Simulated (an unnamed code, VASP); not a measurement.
**Ti12Al10O39 (partly crystallised 71TiO2-29Al2O3 (mol %)): VASP beside the unnamed code**

Wanted: the spread between two codes on one cell, functional and k mesh. The cell is taken from a series of runs on this material, whose earlier steps may have relaxed, scaled, displaced or heated it; both programs get it as it stands.

Program: the unnamed code. Level of theory: plane waves, with VASP 6.6.1 beside it; r2SCAN. Results are calculated unless marked as measured.

## 1. The structure

The cell holds 122 atoms: 24 Ti, 20 Al and 78 O. Cell: a = 11.191 Å, b = 11.191 Å, c = 11.191 Å, α = 90.0°, β = 90.0°, γ = 90.0°. As first built, before any earlier steps moved the atoms or strained the cell (in the runner's words): 122 atoms (24 Ti, 20 Al, 78 O) placed at random at 3.34 g/cm^3, melted at 4000 K for 10 ps at fixed volume with the Morse and Coulomb pair potential with partial charges (Pedone, Malavasi, Menziani, Cormack and Segre, J. Phys. Chem. B 110, 11780 (2006)). Quenched from 4000 K to 300 K at 6 K/ps and fixed volume, held 10 ps at zero pressure, then minimised at fixed cell.

## 2. The unnamed code: single point, r2SCAN

The unnamed code runs on its PAW soft_1 files.

A single point takes one fixed geometry, so differences don't come from the geometry; what else differs is listed under the comparison.

The input, input.yaml:

```yaml
crystal:
  lattice:
    - [11.19122, 0.0, 0.0]
    - [0.0, 11.19122, 0.0]
    - [0.0, 0.0, 11.19122]
  atoms:
    - { symbol: Ti, position: [0.64469, 0.25479, 0.02664] }
    - { symbol: Ti, position: [0.01003, 0.90175, 0.35605] }
    - { symbol: Ti, position: [0.59544, 0.30208, 0.31516] }
    - { symbol: Ti, position: [0.83372, 0.48469, 0.63253] }
    - { symbol: Ti, position: [0.76146, 0.06558, 0.3732] }
    - { symbol: Ti, position: [0.13432, 0.85417, 0.82929] }
    - { symbol: Ti, position: [0.39082, 0.88697, 0.48971] }
    - { symbol: Ti, position: [0.25845, 0.59328, 0.86702] }
    - { symbol: Ti, position: [0.95168, 0.28868, 0.10602] }
    - { symbol: Ti, position: [0.33963, 0.64462, 0.16166] }
    - { symbol: Ti, position: [0.01366, 0.14688, 0.87138] }
    - { symbol: Ti, position: [0.10014, 0.78367, 0.13719] }
    - { symbol: Ti, position: [0.12736, 0.41947, 0.52496] }
    - { symbol: Ti, position: [0.46507, 0.89935, 0.8357] }
    - { symbol: Ti, position: [0.32169, 0.18024, 0.91016] }
    - { symbol: Ti, position: [0.79536, 0.95958, 0.8547] }
    - { symbol: Ti, position: [0.112, 0.12461, 0.56603] }
    - { symbol: Ti, position: [0.59214, 0.28046, 0.62989] }
    - { symbol: Ti, position: [0.82354, 0.15978, 0.66605] }
    - { symbol: Ti, position: [0.59132, 0.66978, 0.67128] }
    - { symbol: Ti, position: [0.89305, 0.81859, 0.63696] }
    - { symbol: Ti, position: [0.98264, 0.47231, 0.90517] }
    - { symbol: Ti, position: [0.61194, 0.60729, 0.06672] }
    - { symbol: Ti, position: [0.41594, 0.55175, 0.43362] }
    - { symbol: Al, position: [0.877, 0.31745, 0.40234] }
    - { symbol: Al, position: [0.81759, 0.88054, 0.15136] }
    - { symbol: Al, position: [0.85394, 0.66567, 0.44056] }
    - { symbol: Al, position: [0.35132, 0.37976, 0.67255] }
    - { symbol: Al, position: [0.78522, 0.6705, 0.86963] }
    - { symbol: Al, position: [0.11905, 0.60309, 0.34272] }
[... 86 atom lines left out ...]
    - { symbol: O, position: [0.1021, 0.78412, 0.97542] }
    - { symbol: O, position: [0.20238, 0.13575, 0.25954] }
    - { symbol: O, position: [0.06314, 0.01002, 0.45905] }
    - { symbol: O, position: [0.54124, 0.485, 0.34361] }
    - { symbol: O, position: [0.49876, 0.74957, 0.7783] }
    - { symbol: O, position: [0.02966, 0.98304, 0.85168] }
kpoints:
  mp_grid: { grid: [1, 1, 1] }
hamiltonian:
  xc: r2scan
  pseudopotentials: { kind: paw, paw: { folder: soft_1 } }
scf:
  occupations: { method: fixed }
output:
  forces: true
  stress: true
  populations: true
  dos:
    method: { smearing: { sigma: 0.1 } }
    de: 0.1
    projected: { site_lists: { Al: [Al], O: [O], Ti: [Ti] } }
  eigenvalues: true
```

Started as:

```bash
> dft run input.yaml --threads 4 --pin off --max-ram 15872MiB --backend cpu --events-out ev --progress --plain --runs-dir out
```

Numbers of over 12 decimals in the logs are rounded to 6 here.

Output:

```text
Engine: dft, aarch64-unknown-linux-gnu
Pseudopotentials: kind: paw
Pseudopotential: Ti, paw, valence charge 12, recommended cutoff 500 eV (meta_gga), soft_1/Ti.paw
Pseudopotential: Al, paw, valence charge 3, recommended cutoff 500 eV (meta_gga), soft_1/Al.paw
Pseudopotential: O, paw, valence charge 6, recommended cutoff 500 eV (meta_gga), soft_1/O.paw
Functional definition: r2SCAN
  parameter k0 = 0.174
  parameter k1 = 0.065
  parameter a1 = 4.9479
  exchange = r2scan_x(k0 = k0, k1 = k1, a1 = a1)
  correlation = r2scan_c
Crystal: 122 atoms, lattice volume = 1401.626 Å³
Basis set: ecut = 500 eV, 35585 PW (Γ), exchange–correlation on 360×360×360 points (64 copies of the dense FFT grid, shifted against one another)
Bands: 530, of which v1, the nominal top of the filled ones, is band 408 counted from 1 (407 counted from 0)
Symmetry: 1 space group operations
Space group: P1 (ITA 1), of the structure as read, at distance tolerance 1.1e-4 Å
k-points: 1
Non-local potential: Ti, projectors of the file, l = 0: 3, l = 1: 2, l = 2: 3, l = 3: 1
Non-local potential: Al, projectors of the file, l = 0: 2, l = 1: 2, l = 2: 1
Non-local potential: O, projectors of the file, l = 0: 2, l = 1: 2, l = 2: 1
PAW form: soft (Blöchl's): semilocal exchange-correlation on the pseudo side does not see the compensation charge
PAW frozen core: Ti, regenerated for the run's functional (the file was generated under x = pbe(κ = 0.804, μ = 0.219515), c = pbe(β = 0.066725))
PAW frozen core: Al, regenerated for the run's functional (the file was generated under x = pbe(κ = 0.804, μ = 0.219515), c = pbe(β = 0.066725))
PAW frozen core: O, regenerated for the run's functional (the file was generated under x = pbe(κ = 0.804, μ = 0.219515), c = pbe(β = 0.066725))
PAW one-centre angular grid: Ti, 590 points (default); XC on 160 Gauss nodes
PAW one-centre angular grid: Al, 302 points (default); XC on 160 Gauss nodes
PAW one-centre angular grid: O, 302 points (default); XC on 160 Gauss nodes
Initial density: superposition of atomic densities (chi_scale 0.1, normalization cell, long waves kept (reshape's long-wave potential 0.67 eV rms))
Initial wavefunctions: pseudopotential atomic-orbital guess
Functional: x = r2scan, c = r2scan; τ floored in thin density (d = 2e-4 eV/Å³)
SCF iter   1: F=—  HF=-115465.129122 eV  |F-HF|=—  |Δ(HF+E_count)|=         —  Δρ=8.24e-2  dr2=1.27e2  dr2_τ=1.31e1  ethr=3.10e-3  ⟨swp⟩=4.0  Hψ=1612  notcnv=0  defer=118
preconditioner: auto → Resta (q_TF=auto, 2.493 Å⁻¹)  ε∞=6.0  [insulator: Δε(μ)=0.576 eV  Ē_g=11.060 eV  n_scr=364 (ndim 8)  ℏωp=24.8 eV  f_vac=0.003  ε∞_Penn≈6.0]
SCF iter   2: F=—  HF=-115446.525494 eV  |F-HF|=—  |Δ(HF+E_count)|=    1.86e1  Δρ=4.09e-2  dr2=3.24e1  dr2_τ=1.81e0  ethr=3.10e-3  ⟨swp⟩=2.0  Hψ=926  notcnv=0  defer=118
SCF iter   3: F=—  HF=-115447.093423 eV  |F-HF|=—  |Δ(HF+E_count)|=   5.68e-1  Δρ=2.55e-2  dr2=1.09e1  dr2_τ=8.76e-1  ethr=3.10e-3  ⟨swp⟩=4.0  Hψ=1282  notcnv=0  defer=119
SCF iter   4: F=—  HF=-115445.888880 eV  |F-HF|=—  |Δ(HF+E_count)|=    1.20e0  Δρ=1.04e-2  dr2=1.29e0  dr2_τ=1.39e-1  ethr=1.34e-3  ⟨swp⟩=3.0  Hψ=1320  notcnv=0  defer=119
SCF iter   5: F=—  HF=-115445.858601 eV  |F-HF|=—  |Δ(HF+E_count)|=   3.03e-2  Δρ=3.75e-3  dr2=2.17e-1  dr2_τ=2.37e-2  ethr=1.58e-4  ⟨swp⟩=2.0  Hψ=682  notcnv=0  defer=120
SCF iter   6: F=—  HF=-115445.856512 eV  |F-HF|=—  |Δ(HF+E_count)|=   2.09e-3  Δρ=1.61e-3  dr2=4.60e-2  dr2_τ=3.23e-3  ethr=2.66e-5  ⟨swp⟩=2.0  Hψ=657  notcnv=0  defer=120
SCF iter   7: F=—  HF=-115445.861900 eV  |F-HF|=—  |Δ(HF+E_count)|=   5.39e-3  Δρ=9.91e-4  dr2=1.54e-2  dr2_τ=1.35e-3  ethr=5.64e-6  ⟨swp⟩=2.0  Hψ=813  notcnv=0  defer=120
SCF iter   8: F=—  HF=-115445.861319 eV  |F-HF|=—  |Δ(HF+E_count)|=   5.82e-4  Δρ=3.49e-4  dr2=1.92e-3  dr2_τ=1.69e-4  ethr=1.89e-6  ⟨swp⟩=2.0  Hψ=813  notcnv=0  defer=120
SCF iter   9: F=—  HF=-115445.861393 eV  |F-HF|=—  |Δ(HF+E_count)|=   7.46e-5  Δρ=1.79e-4  dr2=5.13e-4  dr2_τ=4.68e-5  ethr=2.35e-7  ⟨swp⟩=2.0  Hψ=797  notcnv=0  defer=120
SCF iter  10: F=—  HF=-115445.861406 eV  |F-HF|=—  |Δ(HF+E_count)|=   1.24e-5  Δρ=7.48e-5  dr2=9.37e-5  dr2_τ=7.39e-6  ethr=6.29e-8  ⟨swp⟩=2.0  Hψ=670  notcnv=0  defer=118
SCF iter  11: F=—  HF=-115445.866256 eV  |F-HF|=—  |Δ(HF+E_count)|=   4.85e-3  Δρ=4.13e-5  dr2=2.80e-5  dr2_τ=2.38e-6  ethr=1.15e-8  ⟨swp⟩=2.0  Hψ=794  notcnv=0  defer=118
SCF iter  12: F=—  HF=-115445.866255 eV  |F-HF|=—  |Δ(HF+E_count)|=   9.08e-7  Δρ=1.46e-5  dr2=4.49e-6  dr2_τ=2.79e-7  ethr=3.43e-9  ⟨swp⟩=2.0  Hψ=680  notcnv=0  defer=118
SCF iter  13: F=—  HF=-115445.866256 eV  |F-HF|=—  |Δ(HF+E_count)|=   4.10e-7  Δρ=9.00e-6  dr2=1.36e-6  dr2_τ=1.06e-7  ethr=5.50e-10  ⟨swp⟩=2.0  Hψ=779  notcnv=0  defer=118
[...]
atom 112  O      0.07567527    -0.08402231    -0.17947363
  atom 113  O      0.46272009    -0.42800691    -0.25366770
  atom 114  O     -0.12215255     0.10607100    -0.06743207
  atom 115  O      0.04537100    -0.00977266    -0.14276044
  atom 116  O     -0.04082104     0.65143588     0.09471738
  atom 117  O     -0.00716723     0.06074043    -0.19873065
  atom 118  O     -0.04033426     0.03680111     0.04554711
  atom 119  O     -0.01654423     0.12202618     0.18146186
  atom 120  O      0.10018144    -0.05283000     0.06491027
  atom 121  O      0.11817790    -0.06952878    -0.08961290
  atom 122  O     -0.26627702     0.25215552    -0.05321601
  max |Σ_I F_I| component: 1.45e-4 eV/Å
--- Stress (GPa, compression-positive) ---
       -1.457374       1.155466      -0.405770
        1.155448      -0.226885      -1.401033
       -0.405783      -1.401029      -1.635432
  P = ⅓ Tr σ = -1.1066 GPa (-11.066 kbar)
--- Band table (eV) ---
  k-point 0: bands = [... 404 lower, 5.6258, 5.6907, 5.7198, 5.8333, 8.0840, 8.3599, 8.4848, 8.6067, ... 118 higher]
--- Löwdin populations: 122 sites ---
  site symbol       q [e]
     0     Ti     10.4993
     1     Ti     10.5110
     2     Ti     10.4570
     3     Ti     10.4340
     4     Ti     10.4912
     5     Ti     10.4932
     6     Ti     10.4812
     7     Ti     10.5095
     8     Ti     10.4679
     9     Ti     10.4819
    10     Ti     10.5067
    11     Ti     10.4648
    12     Ti     10.4560
    13     Ti     10.4239
    14     Ti     10.4681
    15     Ti     10.5042
    16     Ti     10.4860
    17     Ti     10.4959
    18     Ti     10.4738
    19     Ti     10.5084
    20     Ti     10.4652
    21     Ti     10.5153
    22     Ti     10.4956
    23     Ti     10.4879
[...]
114      O      6.7829
   115      O      6.7901
   116      O      6.6342
   117      O      6.8815
   118      O      6.6366
   119      O      6.7921
   120      O      6.6141
   121      O      6.6982
  spilling = 0.004975 (of n_electrons = 816.000000)
```

Wall time 2.1 min (4 threads of Arm Neoverse V1, shared host); peak memory 4.6 GiB.

The column dr2 measures how far the density is from self-consistency, as an energy; F and HF (Harris–Foulkes) agree once it is small.

## 3. VASP: single point, r2SCAN

The same cell, functional and mesh now go to VASP, with its own data sets.

Lines of VASP's logs that name or quote its potential files are left out.

The input, INCAR:

```
SYSTEM = Ti12Al10O39
PREC = Accurate
ENCUT = 660
EDIFF = 1E-06
NELM = 120
ISMEAR = 0
SIGMA = 0.01
LREAL = Auto
ALGO = Normal
METAGGA = R2SCAN
LASPH = .TRUE.
NBANDS = 496
LORBIT = 11
LWAVE = .FALSE.
LCHARG = .FALSE.
ISIF = 2
GGA_COMPAT = .FALSE.
EFERMI = MIDGAP
LMIXTAU = .TRUE.
NCORE = 4
```

The input, POSCAR:

```
Ti12Al10O39
1.0
   11.1912200000      0.0000000000      0.0000000000
    0.0000000000     11.1912200000      0.0000000000
    0.0000000000      0.0000000000     11.1912200000
Ti Al O
24 20 78
Direct
    0.6446900000      0.2547900000      0.0266400000
    0.0100300000      0.9017500000      0.3560500000
    0.5954400000      0.3020800000      0.3151600000
    0.8337200000      0.4846900000      0.6325300000
    0.7614600000      0.0655800000      0.3732000000
    0.1343200000      0.8541700000      0.8292900000
    0.3908200000      0.8869700000      0.4897100000
    0.2584500000      0.5932800000      0.8670200000
    0.9516800000      0.2886800000      0.1060200000
    0.3396300000      0.6446200000      0.1616600000
    0.0136600000      0.1468800000      0.8713800000
    0.1001400000      0.7836700000      0.1371900000
    0.1273600000      0.4194700000      0.5249600000
    0.4650700000      0.8993500000      0.8357000000
    0.3216900000      0.1802400000      0.9101600000
    0.7953600000      0.9595800000      0.8547000000
    0.1120000000      0.1246100000      0.5660300000
    0.5921400000      0.2804600000      0.6298900000
    0.8235400000      0.1597800000      0.6660500000
    0.5913200000      0.6697800000      0.6712800000
    0.8930500000      0.8185900000      0.6369600000
    0.9826400000      0.4723100000      0.9051700000
    0.6119400000      0.6072900000      0.0667200000
    0.4159400000      0.5517500000      0.4336200000
    0.8770000000      0.3174500000      0.4023400000
    0.8175900000      0.8805400000      0.1513600000
    0.8539400000      0.6656700000      0.4405600000
    0.3513200000      0.3797600000      0.6725500000
    0.7852200000      0.6705000000      0.8696300000
    0.1190500000      0.6030900000      0.3427200000
[... 86 atom lines left out ...]
    0.1021000000      0.7841200000      0.9754200000
    0.2023800000      0.1357500000      0.2595400000
    0.0631400000      0.0100200000      0.4590500000
    0.5412400000      0.4850000000      0.3436100000
    0.4987600000      0.7495700000      0.7783000000
    0.0296600000      0.9830400000      0.8516800000
```

The input, KPOINTS:

```
Automatic mesh
0
Gamma
1 1 1
0 0 0
```

The projector-augmented-wave data sets are Ti_sv, Al and O (PBE family, release 64).

Started as:

```bash
> mpirun -np 16 vasp_gam
```

Output:

```text
[banner, memory and clock lines left out]
running   16 mpi-ranks, on    1 nodes
[...]
|                                                                             |
|               ----> ADVICE to this user running VASP <----                  |
|                                                                             |
|     You enforced a specific xc type in the INCAR file but a different       |
|     [... a line on the potential file left out ...]
|     I HOPE YOU KNOW WHAT YOU ARE DOING!                                     |
|                                                                             |

 LDA part: xc-table for (None), standard interpolation
 POSCAR, INCAR and KPOINTS ok, starting setup
[...]
entering main loop
       N       E                     dE             d eps       ncg     rms          rms(c)
DAV:   1     0.159081688185E+05    0.15908E+05   -0.52185E+05   992   0.234E+03
DAV:   2     0.220801756943E+04   -0.13700E+05   -0.13011E+05   992   0.671E+02
DAV:   3    -0.134846669710E+04   -0.35565E+04   -0.33130E+04  1152   0.295E+02
DAV:   4    -0.176931663401E+04   -0.42085E+03   -0.41875E+03  1352   0.111E+02
[...]
DAV:  21    -0.130018069677E+04   -0.15643E-05   -0.17280E-06   728   0.350E-03    0.195E-03
DAV:  22    -0.130018069802E+04   -0.12571E-05   -0.11859E-06   584   0.245E-03    0.130E-03
DAV:  23    -0.130018069792E+04    0.10144E-06   -0.33475E-07   568   0.128E-03
   1 F= -.13001807E+04 E0= -.13001807E+04  d E =0.000000E+00
```

Parts of OUTCAR (step 3):

```text
  Total      -10.3747641      0.5510384    -11.5568516     10.0298003    -12.3161314     -3.1055224
  in kB      -11.8592306      0.6298834    -13.2104563     11.4649078    -14.0783772     -3.5498741
  external PRESSURE =      -8.1466012 kB  Pullay stress =       0.0000000 kB

 POSITION                                       TOTAL-FORCE (eV/Angst)
 -----------------------------------------------------------------------------------
      7.21487      2.85141      0.29813        -0.018768      0.065991      0.247433
      0.11225     10.09168      3.98463         0.249484      0.007883     -0.440521
      6.66370      3.38064      3.52702        -0.304537      0.130560     -0.478341
      9.33034      5.42427      7.07878         0.376281      0.474646      0.035116
      8.52167      0.73392      4.17656        -0.216659     -0.331064     -0.494876
      1.50320      9.55920      9.28077         0.224744     -0.202840      0.196760
[...]
6.93833      1.11811      0.45022         0.058682     -0.098122     -0.038594
      8.00844      7.83643      4.01239         0.121889     -0.151216      0.185006
      3.05509      9.03501      1.73744        -0.027879      0.032017     -0.012398
     11.15418      1.85293      7.59929        -1.058263      0.117713      0.071899
      9.04978     10.52870      0.11102        -0.005405      0.080497     -0.356577
      0.79737     10.53038      2.10373        -0.069019      0.107387      0.070530
      6.09485      5.70942     10.76931        -0.026789     -0.113992     -0.157901
[...]
-----------------------------------------------------------------------------------
    total drift:                                0.005707      0.033637     -0.070819

  FREE ENERGIE OF THE ION-ELECTRON SYSTEM (eV)
  ---------------------------------------------------
  free  energy   TOTEN  =     -1300.1806979227 eV

  energy  without entropy=    -1300.1806979227  energy(sigma->0) =    -1300.18069792

[... 3 further parts left out ...]
[key lines of the parts left out:]
E-fermi :   4.2464
```

The run ends at a pressure of -0.81 GPa, with forces up to 1.3 eV/Å.

## 4. Comparison

Known differences besides the potentials themselves: VASP keeps PBE cores, the unnamed code makes them for the functional; fixed occupations in the unnamed code, narrow Gaussian smearing in VASP; the cutoff is 500 eV in the unnamed code and 660 eV in VASP (PREC = Accurate, projectors in real space); in our runs with r2SCAN, forces from VASP's data set Ti_sv part from the unnamed code's all-electron ones, so neither program is the reference here. Total energies have different zeros and are not compared.

The two programs side by side:

```
              quantity  unnamed  VASP  difference
        pressure (GPa)   -1.11  -0.81       -0.29
gap on the k mesh (eV)   2.251  2.265      -0.014
```

Forces on 10 of the 122 atoms, those with the largest forces and the largest differences (eV/Å; atoms numbered as in POSCAR):

```
atom         unnamed x, y, z           VASP x, y, z
Ti11     0.845, 0.081, 0.547    0.687, 0.127, 0.528
Ti18   -1.097, 0.333, -0.202  -1.069, 0.307, -0.042
Ti22     0.221, 0.015, 0.742    0.255, 0.045, 0.824
 O49  -0.127, -0.015, -0.067  -0.046, -0.069, 0.133
 O50   -0.217, 0.072, -0.068   -0.071, 0.018, 0.009
 O69     0.134, 0.061, 0.764    0.180, 0.147, 0.817
 O74   0.055, -0.042, -0.059  0.175, -0.155, -0.153
 O78    -1.063, 0.092, 0.021   -1.058, 0.118, 0.072
 O86   -0.591, 0.035, -0.970  -0.564, 0.040, -1.038
 O90   -0.421, 0.491, -1.123  -0.418, 0.560, -1.054
```

The forces differ by 55 meV/Å r.m.s., which is 23.5 % of the r.m.s. force of 0.232 eV/Å (both taken over all components). A gap on the mesh is an upper bound, since the band edges may lie between its points.

## 5. What came out

```yaml
r_m_s_force_difference_single_point_r2scan: 24 % of the r.m.s. force
```

What this shows: The r.m.s. force difference is 24 % of the r.m.s. force (single point, r2SCAN), beyond the 3 % picked in this series as the mark of a large difference. What causes the difference of the single point, r2SCAN pair stays open here. How closely two codes agree says nothing of how well the functional describes the real material.

[Lines on the potential files, build, host, timing and source positions are cut from VASP's logs without a mark.]

[Logs are printed without paths, hosts, clocks, repeated set-up lines and the standing remarks that a program may print on its own settings, such as how far it seeks lower states.]

[Hosts, paths, dates, database ids (printed as entryN), source tags and the programs' standing remarks are cut or masked in the printed files.]

[VASP runs that did not converge can be left out without a line of their own.]
